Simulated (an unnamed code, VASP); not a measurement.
**Zr3H in VASP and in the unnamed code**

Contents of INCAR:

```
SYSTEM = Zr3H
PREC     = Accurate       ! precision mode
ENCUT    = 400            ! plane-wave cutoff, eV
EDIFF    = 1E-6           ! SCF threshold, eV
ISMEAR   = 0              ! smearing method
SIGMA    = 0.1            ! smearing width, eV
LREAL    = .FALSE.        ! projectors in reciprocal space
LASPH    = .TRUE.         ! aspherical terms in the spheres
NELM     = 120            ! most SCF steps
ALGO     = Normal         ! electronic algorithm
ISIF     = 2              ! what is computed and relaxed
LWAVE    = .FALSE.        ! write WAVECAR
LCHARG   = .TRUE.         ! write CHGCAR
LDIPOL   = .TRUE.       
IDIPOL   = 3            
DIPOL    = 0.5 0.5 0.352
GGA      = PE             ! functional
LELF     = .TRUE.         ! ELF
LVHAR    = .TRUE.       
LVACPOTAV= .TRUE.       
NBANDS   = 26             ! bands
GGA_COMPAT= .FALSE.      
NELMDL   = -8
```

Contents of KPOINTS:

```
regular mesh
0
G
  9 9 1
  0 0 0
```

File POSCAR:

```
Zr3H
1.0
    3.0956614539      0.0000000000      0.0000000000
   -1.0318871513      2.9186176084      0.0000000000
    0.0000000000      0.0000000000     21.8321902890
Zr H
3 1
Direct
    0.5000000000      0.5000000000      0.1832156988
    0.0000000000      0.0000000000      0.2941678493
    0.5000000000      0.5000000000      0.4045489789
    0.6666666667      0.6666666667      0.5240972224
```

Input for the unnamed code:

```yaml
crystal:
  lattice:
    - [3.0956614539, 0.0, 0.0]
    - [-1.0318871513, 2.9186176084, 0.0]
    - [0.0, 0.0, 21.832190289]
  atoms:
    - { symbol: Zr, position: [0.5, 0.5, 0.1832156988] }
    - { symbol: Zr, position: [0.0, 0.0, 0.2941678493] }
    - { symbol: Zr, position: [0.5, 0.5, 0.4045489789] }
    - { symbol: H, position: [0.6666666667, 0.6666666667, 0.5240972224] }
basis:
  ecutwfc: 420
kpoints:
  mp_grid: { grid: [9, 9, 1] }
hamiltonian:
  xc: pbe
scf:
  occupations: { method: gaussian, width: 0.1 }
output:
  forces: true
  eigenvalues: true
efield:
  axis: 3
  dipole_correction: true
  ramp_width: 0.04
```

Alike in both runs: task single point; functional PBE; k mesh 9 × 9 × 1; occupations gaussian, width 0.1 eV; no spin polarisation.

|  | VASP | unnamed code |
| --- | --- | --- |
| version | VASP 6.6.1 | unnamed code |
| potentials or method | VASP PAW PBE potentials, release 64 (Zr_sv, H) | scalar-relativistic, plane waves, PAW |
| plane-wave cutoff (eV) | 400 | 420 |
| valence electrons in the cell | 37 | 37 |

VASP gave:

| Quantity | Value |
| --- | --- |
| gap on the k mesh at the Fermi level (eV) | none |
| rms of the force components (eV/Å) | 0.697 |
| work function, face that differs most (eV) | 6.45 |

**Question.** Estimate the unnamed code's values.

**Answer.** gap on the k mesh at the Fermi level (eV): none; rms of the force components (eV/Å): 0.696; work function, face that differs most (eV): 6.45.

Atom by atom the forces differ by 0.002 eV/Å (rms over components). A gap of «none» marks a metal or a gap that the smearing closes. The functional is the same, so the differences come from potentials, cutoffs and numerics.

Time and hardware:

|  | VASP | unnamed code |
| --- | --- | --- |
| wall time | not given | 7.3 s |
| run on | 1 core | 1 thread |
| processor | AMD EPYC (Zen 3) | Arm Neoverse V2 |
| launch command | `mpirun -np 1 vasp_std > vasp.out` | `dft run input.yaml --threads 1 --pin off --max-ram 3072MiB --backend cpu --events-out ev --progress --plain --runs-dir out` |

Each time is that of a single run on a shared host, so it is rough. A run may also have computed things that aren't shown. The unnamed code was a development build. These times show the scale of the cost.
